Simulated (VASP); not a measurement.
# RbCaH3 (P4/mmm) in VASP: further runs

Runs on RbCaH3. Level: r2SCAN. Tasks: single point.

All numbers are computed with VASP 6.6.1; they aren't measurements. Logs are shortened: lines on timing, memory, paths and dates and some standing lists are left out, and cuts for length are marked.

## 1. The cell of the first run

The structure is tetragonal, space group P4/mmm (No. 123). Conventional cell: a = 5.104 Å, b = 5.104 Å, c = 3.609 Å, α = 90.00°, β = 90.00°, γ = 90.00°. Rb (site symmetry 4/mmm) has 12 H at 3.13 to 3.61 Å and 2 Rb at 3.61 Å and 8 Ca at 4.04 Å within 4.1 Å. Within 2.4 Å of Ca (site symmetry 4/mmm) lie 2 H at 1.80 Å. H (site symmetry mmm) has 2 Ca at 2.55 Å and 4 Rb at 3.13 Å and 4 H at 3.13 Å within 3.4 Å. H (site symmetry 4/mmm) has 2 Ca at 1.80 Å within 2.4 Å.

## 2. Single point, r2SCAN

Contents of POSCAR:

```
RbCaH3
1.0
    5.1040918720      0.0000000000      0.0000000000
    0.0000000000      5.1040918720      0.0000000000
    0.0000000000      0.0000000000      3.6085929535
Rb Ca H
1 1 3
Direct
    0.0000000000      0.0000000000      0.0000000000
    0.5000000000      0.5000000000      0.5000000000
    0.0000000000      0.5000000000      0.5000000000
    0.5000000000      0.0000000000      0.5000000000
    0.5000000000      0.5000000000      0.0000000000
```

Contents of INCAR.step1:

```
  PREC = Accurate
  ENCUT = 520
  ISMEAR = 0
  SIGMA = 0.05
  LREAL = F
  LASPH = T
  NELM = 60
  NBANDS = 19
  GGA = PE
  ALGO = Normal
  EDIFF = 1E-4
  LWAVE = T
  LCHARG = F
```

Contents of INCAR.step2:

```
  PREC = Accurate
  ENCUT = 520
  EDIFF = 1E-7
  ISMEAR = 0
  SIGMA = 0.05
  LREAL = F
  LASPH = T
  NELM = 60
  ALGO = Normal
  ISIF = 2
  LWAVE = F
  LCHARG = T
  METAGGA = R2SCAN
  LMIXTAU = T
  LELF = T
  LVHAR = T
  NBANDS = 19
  ISTART = 1
```

Contents of KPOINTS:

```
regular mesh
0
Gamma
  6 6 6
```

Potentials or basis: VASP PAW PBE potentials, release 64 (Rb_sv, Ca_sv, H).

The run is started by

```sh
cat potpaw_PBE.64/Rb_sv/POTCAR potpaw_PBE.64/Ca_sv/POTCAR potpaw_PBE.64/H/POTCAR > POTCAR
cp INCAR.step1 INCAR
mpirun -np 1 vasp_std > vasp.out
cp INCAR.step2 INCAR
mpirun -np 1 vasp_std > vasp.out
```

OUTCAR:

```text
PREC = Accurate
   ENCUT = 520
   EDIFF = 1E-7
   ISMEAR = 0
   LREAL = F
   LASPH = T
   NELM = 60
   ISIF = 2
   METAGGA = R2SCAN
   ISTART = 1

 ion  position               nearest neighbor table
   1  0.000  0.000  0.000-   3 3.13   4 3.13   3 3.13   4 3.13   3 3.13   3 3.13   4 3.13   4 3.13
                             2 4.04   2 4.04   2 4.04   2 4.04   2 4.04   2 4.04   2 4.04   2 4.04
   2  0.500  0.500  0.500-   5 1.80   5 1.80   1 4.04   1 4.04   1 4.04   1 4.04   1 4.04   1 4.04
                             1 4.04   1 4.04
   3  0.000  0.500  0.500-   1 3.13   1 3.13   1 3.13   1 3.13
   4  0.500  0.000  0.500-   1 3.13   1 3.13   1 3.13   1 3.13
   5  0.500  0.500  0.000-   2 1.80   2 1.80

  LATTYP: Found a simple tetragonal cell.
 ALAT       =     5.1040918720
 C/A-ratio  =     0.7070000000

  Lattice vectors:

 A1 = (   5.1040918720,   0.0000000000,   0.0000000000)
 A2 = (   0.0000000000,   5.1040918720,   0.0000000000)
 A3 = (   0.0000000000,   0.0000000000,   3.6085929535)

Analysis of symmetry for initial positions (statically):
=====================================================================
 Subroutine PRICEL returns:
 Original cell was already a primitive cell.

 Routine SETGRP: Setting up the symmetry group for a
 simple tetragonal supercell.

 Subroutine GETGRP returns: Found 16 space group operations
 (whereof 16 operations were pure point group operations)
 out of a pool of 16 trial point group operations.

The static configuration has the point symmetry D_4h.

Analysis of symmetry for dynamics (positions and initial velocities):
=====================================================================
 Subroutine PRICEL returns:
 Original cell was already a primitive cell.

 Routine SETGRP: Setting up the symmetry group for a
 simple tetragonal supercell.

 Subroutine GETGRP returns: Found 16 space group operations
 (whereof 16 operations were pure point group operations)
 out of a pool of 16 trial point group operations.

The dynamic configuration has the point symmetry D_4h.

 Subroutine INISYM returns: Found 16 space group operations
 (whereof 16 operations are pure point group operations),
 and found     1 'primitive' translations

[... 99 lines left out ...]
   NELM   =     60;   NELMIN=  2; NELMDL=  0     # of ELM steps
   EDIFF  = 0.1E-06   stopping-criterion for ELM
   LREAL  =      F    real-space projection
   EDIFFG = 0.1E-05   stopping-criterion for IOM
   NSW    =      0    number of steps for IOM
   IBRION =     -1    ionic relax: 0-MD 1-quasi-New 2-CG
   NFREE  =      0    steps in history (QN), initial steepest desc. (CG)
   ISIF   =      2    stress and relaxation
   ISYM   =      2    0-nonsym 1-usesym 2-fastsym
   POTIM  = 0.5000    time-step for ionic-motion
   TEBEG  =    0.0;   TEEND  =   0.0 temperature during run
   PSTRESS=    0.0 pullay stress
   NELECT =      22.0000    total number of electrons
   NUPDOWN=      -1.0000    fix difference up-down
   EMIN   =  10.00;   EMAX   =-10.00  energy-range for DOS
   EFERMI =   0.00;   METHOD = LEGACY
   ISMEAR =     0;   SIGMA  =   0.05  broadening in eV -4-tet -1-fermi 0-gaus
   EFERMI_NEDOS =   21; number of points for ismear=-14 and -15
   IALGO  =     38    algorithm
   IMIX   =      4    mixing-type and parameters
     AMIX     =   0.40;   BMIX     =  1.00
     AMIX_MAG =   1.60;   BMIX_MAG =  1.00
  volume/ion in A,a.u.               =      18.80       126.88
  Fermi-wavevector in a.u.,A,eV,Ry     =   1.008844  1.906439 13.847556  1.017767
  Thomas-Fermi vector in A             =   2.141736
   LORBIT       =      0    0 simple, 1 ext, 2 COOP (PROOUT), +10 PAW based schemes
   METAGGA = R2SCAN    functional components
   LHFCALC =     F    Hartree Fock is set to
   AEXX    =    0.0000 exact exchange contribution
   IVDW    =     0    specifies the selected vdW correction
   LEPSILON=     F    determine dielectric tensor
   LRPA    =     F    only Hartree local field effects (RPA)
 non-spin polarized calculation
 Gauss-broadening in eV      SIGMA  =   0.05
  energy-cutoff  :      520.00
  volume of cell :       94.01
 maximum number of plane-waves:      2569
 NGX is ok and might be reduce to    40
   NGX = 19   NGY = 19   NGZ = 13

 number of electron      22.0000005 magnetization

 Free energy of the ion-electron system (eV)
  ---------------------------------------------------
  ext. energy  EPLUGINS =         0.00000000
  ---------------------------------------------------
  free energy    TOTEN  =       -32.45878072 eV

  energy without entropy =      -32.45878072  energy(sigma->0) =      -32.45878072

 E-fermi :  -0.6270     XC(G=0):  -8.0699

 val. band max:       -0.9423493309   @ k =   0.5000   0.0000   0.5000
 cond. band min:       2.2475159756   @ k =   0.5000   0.5000   0.0000
 fundamental gap:      3.1898653065
 Fermi energy:        -0.6269644482

 k-point     1 :       0.0000    0.0000    0.0000
  band No.  band energies     occupation
      1     -41.2473      2.00000
      2     -27.9071      2.00000
      3     -21.4473      2.00000
      4     -21.4473      2.00000
      5     -21.2739      2.00000
      6     -11.4321      2.00000
[... 505 lines left out ...]
      6     -11.7826      2.00000
[... 11 lines left out ...]
     18       7.4400      0.00000
     19       7.8222      0.00000

 [... further k-points ...]

------------------------ aborting loop because EDIFF is reached ----------------------------------------

  FORCE on cell =-STRESS in cart. coord.  units (eV):
  Direction    XX          YY          ZZ          XY          YZ          ZX
  --------------------------------------------------------------------------------------
  -------------------------------------------------------------------------------------
  Total       -2.3562434     -2.3562434     11.1843062      0.0000000     -0.0000000      0.0000000
  in kB      -40.1565009    -40.1565009    190.6095996      0.0000000     -0.0000000      0.0000000
  external PRESSURE =      36.7655326 kB  Pullay stress =       0.0000000 kB

 VOLUME and BASIS-vectors are now :
 -----------------------------------------------------------------------------
  energy-cutoff  :      520.00
  volume of cell :       94.01
      direct lattice vectors                 reciprocal lattice vectors
     5.104091872  0.000000000  0.000000000     0.195921238  0.000000000  0.000000000
     0.000000000  5.104091872  0.000000000     0.000000000  0.195921238  0.000000000
     0.000000000  0.000000000  3.608592954     0.000000000  0.000000000  0.277116320

 POSITION                                       TOTAL-FORCE (eV/Angst)
 -----------------------------------------------------------------------------------
      0.00000      0.00000      0.00000         0.000000      0.000000      0.000000
      2.55205      2.55205      1.80430         0.000000      0.000000      0.000000
      0.00000      2.55205      1.80430         0.000000      0.000000      0.000000
      2.55205      0.00000      1.80430         0.000000      0.000000      0.000000
      2.55205      2.55205      0.00000         0.000000      0.000000      0.000000
 -----------------------------------------------------------------------------------
    total drift:                                0.000000      0.000000     -0.000000

  FREE ENERGIE OF THE ION-ELECTRON SYSTEM (eV)
  ---------------------------------------------------
  free  energy   TOTEN  =       -32.4587807195 eV

  energy  without entropy=      -32.4587807195  energy(sigma->0) =      -32.45878072
```

Wall time 3.8 min (1 thread of Oxide Virtual Turin-like, shared host); peak memory 0.23 GiB.

What came out:

| Item | Value |
| --- | --- |
| Free energy | -32.4588 eV |
| Pressure | 3.7 GPa |
| Band gap on the k mesh | 3.19 eV, indirect (least direct gap 3.23 eV) |

Caveat: the PAW data sets were made with another functional, which shifts forces and pressure a little. A k mesh can miss the band edges.

## 3. Single point, r2SCAN

Changes to POSCAR since step 2:

```diff
@@ -2,5 +2,5 @@
 1.0
-    5.1040918720      0.0000000000      0.0000000000
-    0.0000000000      5.1040918720      0.0000000000
-    0.0000000000      0.0000000000      3.6085929535
+    4.0511204034      0.0000000000      0.0000000000
+    0.0000000000      4.0511204034      0.0000000000
+    0.0000000000      0.0000000000      5.7282842505
 Rb Ca H
```

Contents of INCAR.step1:

```
PREC = Accurate ; ENCUT = 520
ISMEAR = 0 ; SIGMA = 0.05
LREAL = F ; LASPH = T
NELM = 60 ; NBANDS = 19
GGA = PE ; ALGO = Normal
EDIFF = 1E-4 ; LWAVE = T
LCHARG = F
```

Contents of INCAR.step2:

```
PREC = Accurate ; ENCUT = 520
EDIFF = 1E-6 ; ISMEAR = 0
SIGMA = 0.05 ; LREAL = F
LASPH = T ; NELM = 60
ALGO = Normal ; ISIF = 2
LWAVE = F ; LCHARG = F
METAGGA = R2SCAN ; LMIXTAU = T
NBANDS = 19 ; ISTART = 1
```

Contents of KPOINTS:

```
Automatic mesh
0
Gamma
  6 6 6
```

Potentials or basis: VASP PAW PBE potentials, release 64 (Rb_sv, Ca_sv, H).

The run is started by

```sh
cat potpaw_PBE.64/Rb_sv/POTCAR potpaw_PBE.64/Ca_sv/POTCAR potpaw_PBE.64/H/POTCAR > POTCAR
cp INCAR.step1 INCAR
mpirun -np 1 vasp_std > vasp.out
cp INCAR.step2 INCAR
mpirun -np 1 vasp_std > vasp.out
```

OUTCAR:

```text
PREC = Accurate
   ENCUT = 520
   EDIFF = 1E-6
   ISMEAR = 0
   LREAL = F
   LASPH = T
   NELM = 60
   ISIF = 2
   METAGGA = R2SCAN
   ISTART = 1

 ion  position               nearest neighbor table
   1  0.000  0.000  0.000-   5 2.86   5 2.86   5 2.86   5 2.86   2 4.05   2 4.05   2 4.05   2 4.05
                             2 4.05   2 4.05   2 4.05   2 4.05
   2  0.500  0.500  0.500-   3 2.03   4 2.03   4 2.03   3 2.03   1 4.05   1 4.05   1 4.05   1 4.05
                             1 4.05   1 4.05   1 4.05   1 4.05
[... 736 lines left out ...]
  -------------------------------------------------------------------------------------
  Total        4.3014182      4.3014182     -2.8169492      0.0000000      0.0000000     -0.0000000
  in kB       73.3073268     73.3073268    -48.0081235      0.0000000      0.0000000     -0.0000000
  external PRESSURE =      32.8688434 kB  Pullay stress =       0.0000000 kB

 VOLUME and BASIS-vectors are now :
 -----------------------------------------------------------------------------
  energy-cutoff  :      520.00
  volume of cell :       94.01
      direct lattice vectors                 reciprocal lattice vectors
     4.051120403  0.000000000  0.000000000     0.246845292  0.000000000  0.000000000
     0.000000000  4.051120403  0.000000000     0.000000000  0.246845292  0.000000000
     0.000000000  0.000000000  5.728284250     0.000000000  0.000000000  0.174572342

 POSITION                                       TOTAL-FORCE (eV/Angst)
 -----------------------------------------------------------------------------------
      0.00000      0.00000      0.00000         0.000000      0.000000      0.000000
      2.02556      2.02556      2.86414         0.000000      0.000000      0.000000
      0.00000      2.02556      2.86414         0.000000      0.000000      0.000000
      2.02556      0.00000      2.86414         0.000000      0.000000      0.000000
      2.02556      2.02556      0.00000         0.000000      0.000000      0.000000
 -----------------------------------------------------------------------------------
    total drift:                                0.000000      0.000000      0.000000

  FREE ENERGIE OF THE ION-ELECTRON SYSTEM (eV)
  ---------------------------------------------------
  free  energy   TOTEN  =       -32.9270852031 eV

  energy  without entropy=      -32.9270852031  energy(sigma->0) =      -32.92708520
```

OUTCAR.step1:

```text
PREC = Accurate
   ENCUT = 520
   ISMEAR = 0
   LREAL = F
[... 763 lines left out ...]
      2.02556      2.02556      2.86414         0.000000      0.000000      0.000000
      0.00000      2.02556      2.86414         0.000000      0.000000      0.000000
      2.02556      0.00000      2.86414         0.000000      0.000000      0.000000
      2.02556      2.02556      0.00000         0.000000      0.000000      0.000000
 -----------------------------------------------------------------------------------
    total drift:                                0.000000      0.000000      0.000000

  FREE ENERGIE OF THE ION-ELECTRON SYSTEM (eV)
  ---------------------------------------------------
  free  energy   TOTEN  =       -14.1350820653 eV

  energy  without entropy=      -14.1350820653  energy(sigma->0) =      -14.13508207
```

OSZICAR.step1:

```text
N       E                     dE             d eps       ncg     rms          rms(c)
DAV:   1     0.144543057240E+03    0.14454E+03   -0.10315E+04  1520   0.103E+03
DAV:   2    -0.659380739638E+01   -0.15114E+03   -0.14761E+03  1768   0.259E+02
DAV:   3    -0.157413282195E+02   -0.91475E+01   -0.91203E+01  2691   0.547E+01
DAV:   4    -0.159660840738E+02   -0.22476E+00   -0.22446E+00  2065   0.753E+00
DAV:   5    -0.159763307910E+02   -0.10247E-01   -0.10245E-01  2276   0.101E+00    0.738E+00
DAV:   6    -0.145662323302E+02    0.14101E+01   -0.11712E+00  1714   0.410E+00    0.394E+00
DAV:   7    -0.141169381385E+02    0.44929E+00   -0.16308E+00  1891   0.470E+00    0.127E+00
DAV:   8    -0.141369315023E+02   -0.19993E-01   -0.16270E-01  2088   0.183E+00    0.259E-01
DAV:   9    -0.141348624723E+02    0.20690E-02   -0.12288E-02  2010   0.548E-01    0.114E-01
DAV:  10    -0.141351152037E+02   -0.25273E-03   -0.18322E-03  2066   0.230E-01    0.484E-02
DAV:  11    -0.141350820653E+02    0.33138E-04   -0.21993E-04  1481   0.745E-02
   1 F= -.14135082E+02 E0= -.14135082E+02  d E =-.584119E-12
```

It took 3.5 min on 1 thread of Oxide Virtual Turin-like, shared host; peak memory 0.22 GiB.

What came out:

| Property | Result |
| --- | --- |
| Free energy | -32.9271 eV |
| Pressure | 3.3 GPa |
| Band gap on the k mesh | 3.43 eV, direct |

Stress tensor (GPa, compression positive):
```
 7.33  0.00  0.00
 0.00  7.33  0.00
 0.00  0.00 -4.80
```

Caveat: the PAW data sets were made with another functional, which shifts forces and pressure a little. A k mesh can miss the band edges.

## 4. Single point, r2SCAN

Changes to POSCAR since step 3:

```diff
@@ -2,5 +2,5 @@
 1.0
-    4.0511204034      0.0000000000      0.0000000000
-    0.0000000000      4.0511204034      0.0000000000
-    0.0000000000      0.0000000000      5.7282842505
+    4.8001187219      0.0000000000      0.0000000000
+    0.0000000000      4.8001187219      0.0000000000
+    0.0000000000      0.0000000000      4.0801009136
 Rb Ca H
```

Contents of INCAR.step1:

```
SYSTEM = RbCaH3
PREC = Accurate
ENCUT = 520
ISMEAR = 0
SIGMA = 0.05
LREAL = .FALSE.
LASPH = .TRUE.
NELM = 100
NBANDS = 19
GGA = PE
ALGO = Normal
EDIFF = 1E-4
LWAVE = .TRUE.
LCHARG = .FALSE.
```

Contents of INCAR.step2:

```
SYSTEM = RbCaH3
PREC = Accurate
ENCUT = 520
EDIFF = 1E-7
ISMEAR = 0
SIGMA = 0.05
LREAL = .FALSE.
LASPH = .TRUE.
NELM = 100
ALGO = Normal
ISIF = 2
LWAVE = .FALSE.
LCHARG = .FALSE.
METAGGA = R2SCAN
LMIXTAU = .TRUE.
NBANDS = 19
ISTART = 1
```

Contents of KPOINTS:

```
Automatic mesh
0
G
  6 6 6
  0 0 0
```

The run is started by

```sh
cat potpaw_PBE.64/Rb_sv/POTCAR potpaw_PBE.64/Ca_sv/POTCAR potpaw_PBE.64/H/POTCAR > POTCAR
cp INCAR.step1 INCAR
mpirun -np 1 vasp_std > vasp.out
cp INCAR.step2 INCAR
mpirun -np 1 vasp_std > vasp.out
```

Run time: 3.6 min. Hardware: 1 thread of Oxide Virtual Turin-like, shared host; peak memory 0.21 GiB.

It converged, with:

| Property | Result |
| --- | --- |
| Free energy | -33.5407 eV |
| Pressure | 0.4 GPa |
| Band gap on the k mesh | 3.64 eV, direct |

Stress tensor (GPa, compression positive):
```
-2.36  0.00  0.00
 0.00 -2.36  0.00
 0.00  0.00  5.92
```

Levels at points of the mesh, in eV from the valence-band top:
```csv
k point,band 9,band 10,band 11,band 12,band 13,band 14
"(0.00, 0.00, 0.00)",-2.83,-0.58,-0.49,6.29,7.07,7.07
"(0.50, 0.00, 0.00)",-1.90,-0.86,-0.32,6.06,6.10,6.41
"(0.50, 0.50, 0.00)",-1.67,-0.22,-0.22,3.65,5.54,6.32
"(0.00, 0.00, 0.50)",-1.16,-0.48,-0.06,5.80,5.80,6.41
"(0.50, 0.00, 0.50)",-0.99,-0.05,0.00,3.64,5.24,5.34
"(0.50, 0.50, 0.50)",-0.31,-0.31,-0.13,4.69,4.69,5.28
```

Caveat: the PAW data sets were made with another functional, which shifts forces and pressure a little.

## 5. The runs side by side

```tsv
cell	gap on the mesh (eV)	pressure (GPa)
a = 5.104, b = 5.104, c = 3.609 Å, 5 atoms	3.19	3.7
a = 4.051, b = 4.051, c = 5.728 Å, 5 atoms	3.43	3.3
a = 4.800, b = 4.800, c = 4.080 Å, 5 atoms	3.64	0.4
```

Alike in all rows: task single point; level r2SCAN; potentials or basis VASP PAW PBE potentials, release 64 (Rb_sv, Ca_sv, H); no spin polarisation; k mesh 6 × 6 × 6; cutoff (eV) 520; smearing gaussian 0.05 eV.

Caveats: the PAW data sets were made with another functional, which shifts forces and pressure a little.

Total energies depend on the potentials used, so only differences within one code and one set of settings carry meaning.
